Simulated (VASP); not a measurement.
# LaCuNi4 (P-6m2) in VASP: single point with LDA+U

Aim: the single point of LaCuNi4 with LDA+U.

Everything below comes from runs of VASP 6.6.1. Logs are shortened: lines on timing, memory, paths and dates and some standing lists are left out, and cuts for length are marked.

## (1) The cell of the first run

The structure is hexagonal, space group P-6m2 (No. 187). Conventional cell: a = 4.914 Å, b = 4.914 Å, c = 4.052 Å, α = 90.00°, β = 90.00°, γ = 120.00°. Within 3.7 Å of La (site symmetry -6m2) lie 3 Cu at 2.84 Å and 15 Ni at 2.84 to 3.18 Å. Cu (site symmetry -6m2) has 9 Ni at 2.48 to 2.84 Å and 3 La at 2.84 Å within 3.3 Å. Ni (site symmetry -6m2) has 6 Ni at 2.47 Å and 3 La at 2.84 Å and 3 Cu at 2.84 Å within 3.3 Å. Within 3.2 Å of Ni (site symmetry mm2) lie 6 Ni at 2.45 to 2.47 Å and 2 Cu at 2.48 Å and 4 La at 3.18 Å.

## (2) Single point, LDA+U, collinear spin, ferromagnetic start

Contents of INCAR:

```
SYSTEM = LaCuNi4
ALGO = Fast
EDIFF = 1E-7
ENCUT = 520
ISIF = 2
ISMEAR = 0
ISPIN = 2
LASPH = .TRUE.
LCHARG = .FALSE.
LDAU = .TRUE.
LDAUJ = 0 0 0
LDAUL = -1 2 2
LDAUPRINT = 1
LDAUTYPE = 2
LDAUU = 0 4 6.2
LMAXMIX = 6
LORBIT = 11
LREAL = .FALSE.
LWAVE = .FALSE.
MAGMOM = 0 0 2 2 2 2
NBANDS = 44
NELM = 150
PREC = Accurate
SIGMA = 0.1
```

Contents of KPOINTS:

```
k-points
0
G
  9 9 8
  0 0 0
```

Contents of POSCAR:

```
LaCuNi4
1.0
    4.9135488958      0.0000000000      0.0000000000
   -2.4567744479      4.2552581665      0.0000000000
    0.0000000000      0.0000000000      4.0519457047
La Cu Ni
1 1 4
Direct
    0.6666666667      0.3333333333      0.0000000000
    0.0000000000      0.0000000000      0.0000000000
    0.3333333333      0.6666666667      0.0000000000
    0.6658054775      0.8329027387      0.5000000000
    0.1670972613      0.8329027387      0.5000000000
    0.1670972613      0.3341945225      0.5000000000
```

Potentials or basis: VASP PAW LDA potentials, release 64 (La, Cu, Ni).

On the command line:

```bash
$ cat potpaw_LDA.64/La/POTCAR potpaw_LDA.64/Cu/POTCAR potpaw_LDA.64/Ni/POTCAR > POTCAR
$ mpirun -np 1 vasp_std > vasp.out
```

OUTCAR:

```text
SYSTEM = LaCuNi4
   EDIFF = 1E-7
   ENCUT = 520
   ISIF = 2
   ISMEAR = 0
   ISPIN = 2
   LASPH = .TRUE.
   LORBIT = 11
   LREAL = .FALSE.
   NELM = 150
   PREC = Accurate

 ion  position               nearest neighbor table
   1  0.667  0.333  0.000-   3 2.84   2 2.84   3 2.84   2 2.84   2 2.84   3 2.84   6 3.18   6 3.18
                             6 3.18   6 3.18   4 3.18   4 3.18   5 3.18   5 3.18   5 3.18   5 3.18
   2  0.000  0.000  0.000-   4 2.48   4 2.48   6 2.48   6 2.48   5 2.48   5 2.48   1 2.84   3 2.84
                             1 2.84   3 2.84   1 2.84   3 2.84
   3  0.333  0.667  0.000-   5 2.47   5 2.47   4 2.47   4 2.47   6 2.47   6 2.47   2 2.84   1 2.84
                             1 2.84   2 2.84   2 2.84   1 2.84
   4  0.666  0.833  0.500-   5 2.45   6 2.45   5 2.46   6 2.46   3 2.47   3 2.47   2 2.48   2 2.48
                             1 3.18   1 3.18   1 3.18   1 3.18
   5  0.167  0.833  0.500-   4 2.45   6 2.45   4 2.46   6 2.46   3 2.47   3 2.47   2 2.48   2 2.48
                             1 3.18   1 3.18   1 3.18   1 3.18
   6  0.167  0.334  0.500-   4 2.45   5 2.45   5 2.46   4 2.46   3 2.47   3 2.47   2 2.48   2 2.48
                             1 3.18   1 3.18   1 3.18   1 3.18

  LATTYP: Found a hexagonal cell.
 ALAT       =     4.9135488958
 C/A-ratio  =     0.8246474779

  Lattice vectors:

 A1 = (   4.9135488958,   0.0000000000,   0.0000000000)
 A2 = (  -2.4567744479,   4.2552581665,   0.0000000000)
 A3 = (   0.0000000000,   0.0000000000,   4.0519457047)

Analysis of symmetry for initial positions (statically):
=====================================================================
 Subroutine PRICEL returns:
 Original cell was already a primitive cell.

 Routine SETGRP: Setting up the symmetry group for a
 hexagonal supercell.

 Subroutine GETGRP returns: Found 12 space group operations
 (whereof 12 operations were pure point group operations)
 out of a pool of 24 trial point group operations.

The static configuration has the point symmetry D_3h.

Analysis of symmetry for dynamics (positions and initial velocities):
=====================================================================
 Subroutine PRICEL returns:
 Original cell was already a primitive cell.

 Routine SETGRP: Setting up the symmetry group for a
 hexagonal supercell.

 Subroutine GETGRP returns: Found 12 space group operations
 (whereof 12 operations were pure point group operations)
 out of a pool of 24 trial point group operations.

The dynamic configuration has the point symmetry D_3h.

Analysis of structural, dynamic, and magnetic symmetry:
=====================================================================
 Subroutine PRICEL returns:
 Original cell was already a primitive cell.

 Routine SETGRP: Setting up the symmetry group for a
 hexagonal supercell.

 Subroutine GETGRP returns: Found 12 space group operations
 (whereof 12 operations were pure point group operations)
 out of a pool of 24 trial point group operations.

The overall configuration has the point symmetry D_3h.

 Subroutine INISYM returns: Found 12 space group operations
 (whereof 12 operations are pure point group operations),
 and found     1 'primitive' translations

----------------------------------------------------------------------------------------

                                     Primitive cell

  volume of cell :      84.7198

[... 101 lines left out ...]
   NFREE  =      0    steps in history (QN), initial steepest desc. (CG)
   ISIF   =      2    stress and relaxation
   ISYM   =      2    0-nonsym 1-usesym 2-fastsym
   POTIM  = 0.5000    time-step for ionic-motion
   TEBEG  =    0.0;   TEEND  =   0.0 temperature during run
   PSTRESS=    0.0 pullay stress
   NELECT =      62.0000    total number of electrons
   NUPDOWN=      -1.0000    fix difference up-down
   EMIN   =  10.00;   EMAX   =-10.00  energy-range for DOS
   EFERMI =   0.00;   METHOD = LEGACY
   ISMEAR =     0;   SIGMA  =   0.10  broadening in eV -4-tet -1-fermi 0-gaus
   EFERMI_NEDOS =   21; number of points for ismear=-14 and -15
   IALGO  =     68    algorithm
   IMIX   =      4    mixing-type and parameters
     AMIX     =   0.40;   BMIX     =  1.00
     AMIX_MAG =   1.60;   BMIX_MAG =  1.00
  volume/ion in A,a.u.               =      14.12        95.29
  Fermi-wavevector in a.u.,A,eV,Ry     =   1.475289  2.787892 29.612779  2.176478
  Thomas-Fermi vector in A             =   2.589956
   LORBIT       =     11    0 simple, 1 ext, 2 COOP (PROOUT), +10 PAW based schemes
 LDA+U is selected, type is set to LDAUTYPE =  2
   angular momentum for each species LDAUL =    -1    2    2
   U (eV)           for each species LDAUU =   0.0  4.0  6.2
   J (eV)           for each species LDAUJ =   0.0  0.0  0.0
   GGA     = CA    functional components
   LHFCALC =     F    Hartree Fock is set to
   AEXX    =    0.0000 exact exchange contribution
   IVDW    =     0    specifies the selected vdW correction
   LEPSILON=     F    determine dielectric tensor
   LRPA    =     F    only Hartree local field effects (RPA)
 spin polarized calculation
 RMM-DIIS sequential band-by-band and
 Gauss-broadening in eV      SIGMA  =   0.10
  energy-cutoff  :      520.00
  volume of cell :       84.72
 maximum number of plane-waves:      2307
 NGX is ok and might be reduce to    40
   NGX = 19   NGY = 19   NGZ = 15

atom =   2  type =  2  l = 2

 onsite density matrix

spin component  1
[... 149 lines left out ...]
  o =  0.2791  v =  0.0000  0.0000  0.0000  0.0000  0.0000  0.0000  1.0000 -0.0000  0.0000  0.0000      0.0000  0.0000  0.0000  0.0000  0.0000  0.0000  0.0000  0.0000  0.0000  0.0000
  o =  0.9006  v =  0.0000  0.0000  0.0000  0.0000  0.0000  0.0000  0.0000  0.6940  0.0000 -0.7200      0.0000  0.0000  0.0000  0.0000  0.0000  0.0000  0.0000  0.0000  0.0000  0.0000
  o =  0.9098  v =  0.0000  0.0000  0.0000  0.0000  0.0000  1.0000 -0.0000 -0.0000  0.0000  0.0000      0.0000  0.0000  0.0000  0.0000  0.0000  0.0000  0.0000  0.0000  0.0000  0.0000
  o =  0.9152  v =  0.0000  0.0000  0.7738 -0.0000 -0.6334  0.0000  0.0000  0.0000  0.0000  0.0000      0.0000  0.0000  0.0000  0.0000  0.0000  0.0000  0.0000  0.0000  0.0000  0.0000
  o =  0.9220  v =  0.0000  0.0000  0.0000  0.0000  0.0000  0.0000  0.0000 -0.0000 -1.0000 -0.0000      0.0000  0.0000  0.0000  0.0000  0.0000  0.0000  0.0000  0.0000  0.0000  0.0000
  o =  0.9250  v =  1.0000 -0.0000 -0.0000  0.0000 -0.0000  0.0000  0.0000  0.0000  0.0000  0.0000      0.0000  0.0000  0.0000  0.0000  0.0000  0.0000  0.0000  0.0000  0.0000  0.0000
  o =  0.9286  v =  0.0000  0.0000  0.0000  0.0000  0.0000  0.0000  0.0000  0.7200 -0.0000  0.6940      0.0000  0.0000  0.0000  0.0000  0.0000  0.0000  0.0000  0.0000  0.0000  0.0000
  o =  0.9376  v = -0.0000 -0.0000  0.0000  1.0000 -0.0000  0.0000  0.0000  0.0000  0.0000  0.0000      0.0000  0.0000  0.0000  0.0000  0.0000  0.0000  0.0000  0.0000  0.0000  0.0000
  o =  0.9394  v =  0.0000 -0.0000  0.6334  0.0000  0.7738  0.0000  0.0000  0.0000  0.0000  0.0000      0.0000  0.0000  0.0000  0.0000  0.0000  0.0000  0.0000  0.0000  0.0000  0.0000
  o =  0.9443  v = -0.0000 -1.0000 -0.0000 -0.0000 -0.0000  0.0000  0.0000  0.0000  0.0000  0.0000      0.0000  0.0000  0.0000  0.0000  0.0000  0.0000  0.0000  0.0000  0.0000  0.0000

 number of electron      61.9999974 magnetization       1.8059237

 Free energy of the ion-electron system (eV)
  ---------------------------------------------------
  ext. energy  EPLUGINS =         0.00000000
  ---------------------------------------------------
  free energy    TOTEN  =       -22.47077727 eV

  energy without entropy =      -22.46316968  energy(sigma->0) =      -22.46697348

 E-fermi :   8.7780     XC(G=0): -12.4696

 val. band max:        8.7716195953   @ k =   0.1111   0.0000   0.3750
 cond. band min:       8.7949412720   @ k =   0.2222   0.0000   0.5000
 fundamental gap:      0.0233216767
 Fermi energy:         8.7779654118

 spin component 1

 k-point     1 :       0.0000    0.0000    0.0000
  band No.  band energies     occupation
      1     -23.2475      1.00000
      2      -7.2118      1.00000
      3      -7.2118      1.00000
      4      -6.8847      1.00000
      5       1.3976      1.00000
      6       3.0992      1.00000
[... 2201 lines left out ...]
     42      11.6621      0.00000
     43      11.9120      0.00000

 [... further k-points ...]

 [bands above 43 left out]

------------------------ aborting loop because EDIFF is reached ----------------------------------------

  FORCE on cell =-STRESS in cart. coord.  units (eV):
  Direction    XX          YY          ZZ          XY          YZ          ZX
  --------------------------------------------------------------------------------------
  -------------------------------------------------------------------------------------
  Total       -4.9372706     -4.9372706     -3.8222378      0.0000000     -0.0000000      0.0000000
  in kB      -93.3711481    -93.3711481    -72.2842156      0.0000000     -0.0000000      0.0000000
  external PRESSURE =     -86.3421706 kB  Pullay stress =       0.0000000 kB

 VOLUME and BASIS-vectors are now :
 -----------------------------------------------------------------------------
  energy-cutoff  :      520.00
  volume of cell :       84.72
      direct lattice vectors                 reciprocal lattice vectors
     4.913548896  0.000000000  0.000000000     0.203518886  0.117501684  0.000000000
    -2.456774448  4.255258166  0.000000000     0.000000000  0.235003368  0.000000000
     0.000000000  0.000000000  4.051945705     0.000000000  0.000000000  0.246795015

 POSITION                                       TOTAL-FORCE (eV/Angst)
 -----------------------------------------------------------------------------------
      2.45677      1.41842      0.00000        -0.000000     -0.000000      0.000000
      0.00000      0.00000      0.00000        -0.000000     -0.000000      0.000000
     -0.00000      2.83684      0.00000        -0.000000     -0.000000      0.000000
      1.22521      3.54422      2.02597        -0.090862     -0.052459     -0.000000
     -1.22521      3.54422      2.02597         0.090862     -0.052459     -0.000000
      0.00000      1.42208      2.02597        -0.000000      0.104918      0.000000
 -----------------------------------------------------------------------------------
    total drift:                               -0.000000      0.000000     -0.000000

  FREE ENERGIE OF THE ION-ELECTRON SYSTEM (eV)
  ---------------------------------------------------
  free  energy   TOTEN  =       -22.4707772733 eV

  energy  without entropy=      -22.4631696814  energy(sigma->0) =      -22.46697348

 total charge

# of ion       s       p       d       f       tot
--------------------------------------------------
    1        2.067   5.603   0.783   0.191   8.643
    2        0.549   0.360   9.292   0.000  10.200
    3        0.520   0.340   8.794   0.000   9.654
    4        0.503   0.394   8.571   0.000   9.468
    5        0.503   0.394   8.571   0.000   9.468
    6        0.503   0.394   8.571   0.000   9.468
--------------------------------------------------
tot          4.644   7.485  44.581   0.191  56.900

 magnetization (x)

# of ion       s       p       d       f       tot
--------------------------------------------------
    1        0.002  -0.005  -0.039  -0.023  -0.065
    2       -0.017  -0.026   0.014   0.000  -0.028
    3       -0.024  -0.026  -0.001   0.000  -0.051
    4       -0.005  -0.018   0.722   0.000   0.698
    5       -0.005  -0.018   0.722   0.000   0.698
    6       -0.005  -0.018   0.722   0.000   0.698
--------------------------------------------------
tot         -0.054  -0.113   2.140  -0.023   1.950
```

It took 28 min on 1 thread of Intel Xeon Platinum 8488C (Sapphire Rapids), shared host; peak memory 0.48 GiB.

Results:

```
Free energy                                           : -22.4708 eV
Pressure                                              : -8.6 GPa
Largest force                                         : 0.105 eV/Å
Net moment                                            : 1.81 μB per cell
Site moments                                          : La -0.07; Cu -0.03; Ni -0.05, +0.70 (each value once) μB
Valence electrons inside the program's atomic spheres : La 8.64; Cu 10.20; Ni 9.65, 9.47 (each value once)
```

Forces in eV/Å, atoms in the order of the input:
```
La   0.000  0.000  0.000
Cu   0.000  0.000  0.000
Ni   0.000  0.000  0.000
Ni  -0.091 -0.052  0.000
Ni   0.091 -0.052  0.000
Ni   0.000  0.105  0.000
```

Stress tensor (GPa, compression positive):
```
-9.34  0.00  0.00
 0.00 -9.34  0.00
 0.00  0.00 -7.23
```

Levels at points of the mesh, in eV from the Fermi level:
Spin up:
```
           k point  band 28  band 29  band 30  band 31  band 32  band 33  band 34  band 35  band 36  band 37
(0.00, 0.00, 0.00)    -1.55    -1.53    -1.53     0.22     0.34     0.34     1.19     1.30     1.97     1.97
(0.00, 0.00, 0.50)    -1.75    -1.55    -1.50    -1.50    -0.35    -0.35     0.63     0.63     1.19     2.12
```
Spin down:
```csv
k point,band 26,band 27,band 28,band 29,band 30,band 31,band 32,band 33,band 34,band 35
"(0.00, 0.00, 0.00)",-1.67,-0.92,-0.87,0.26,0.58,0.58,1.19,1.46,1.86,1.86
"(0.00, 0.00, 0.50)",-1.21,-1.21,-0.92,-0.62,-0.39,-0.39,0.57,0.57,1.24,1.50
```

Eigenvalues of the final occupation matrices:
```
    site  spin  trace               eigenvalues
site 2 d     1   4.66  0.93 0.93 0.94 0.94 0.94
site 2 d     2   4.65  0.92 0.92 0.93 0.94 0.94
site 3 d     1   4.41  0.86 0.86 0.90 0.90 0.90
site 3 d     2   4.42  0.87 0.87 0.87 0.90 0.90
site 4 d     1   4.66  0.92 0.92 0.94 0.94 0.94
site 4 d     2   3.94  0.28 0.90 0.91 0.92 0.93
site 5 d     1   4.66  0.92 0.92 0.94 0.94 0.94
site 5 d     2   3.94  0.28 0.90 0.91 0.92 0.93
site 6 d     1   4.66  0.92 0.93 0.94 0.94 0.94
site 6 d     2   3.94  0.28 0.90 0.91 0.92 0.93
```

Caveat: the cell stands under tension; spin-orbit coupling is left out, which moves the levels of the heavy elements; the U is typed as a test and isn't derived for this compound.
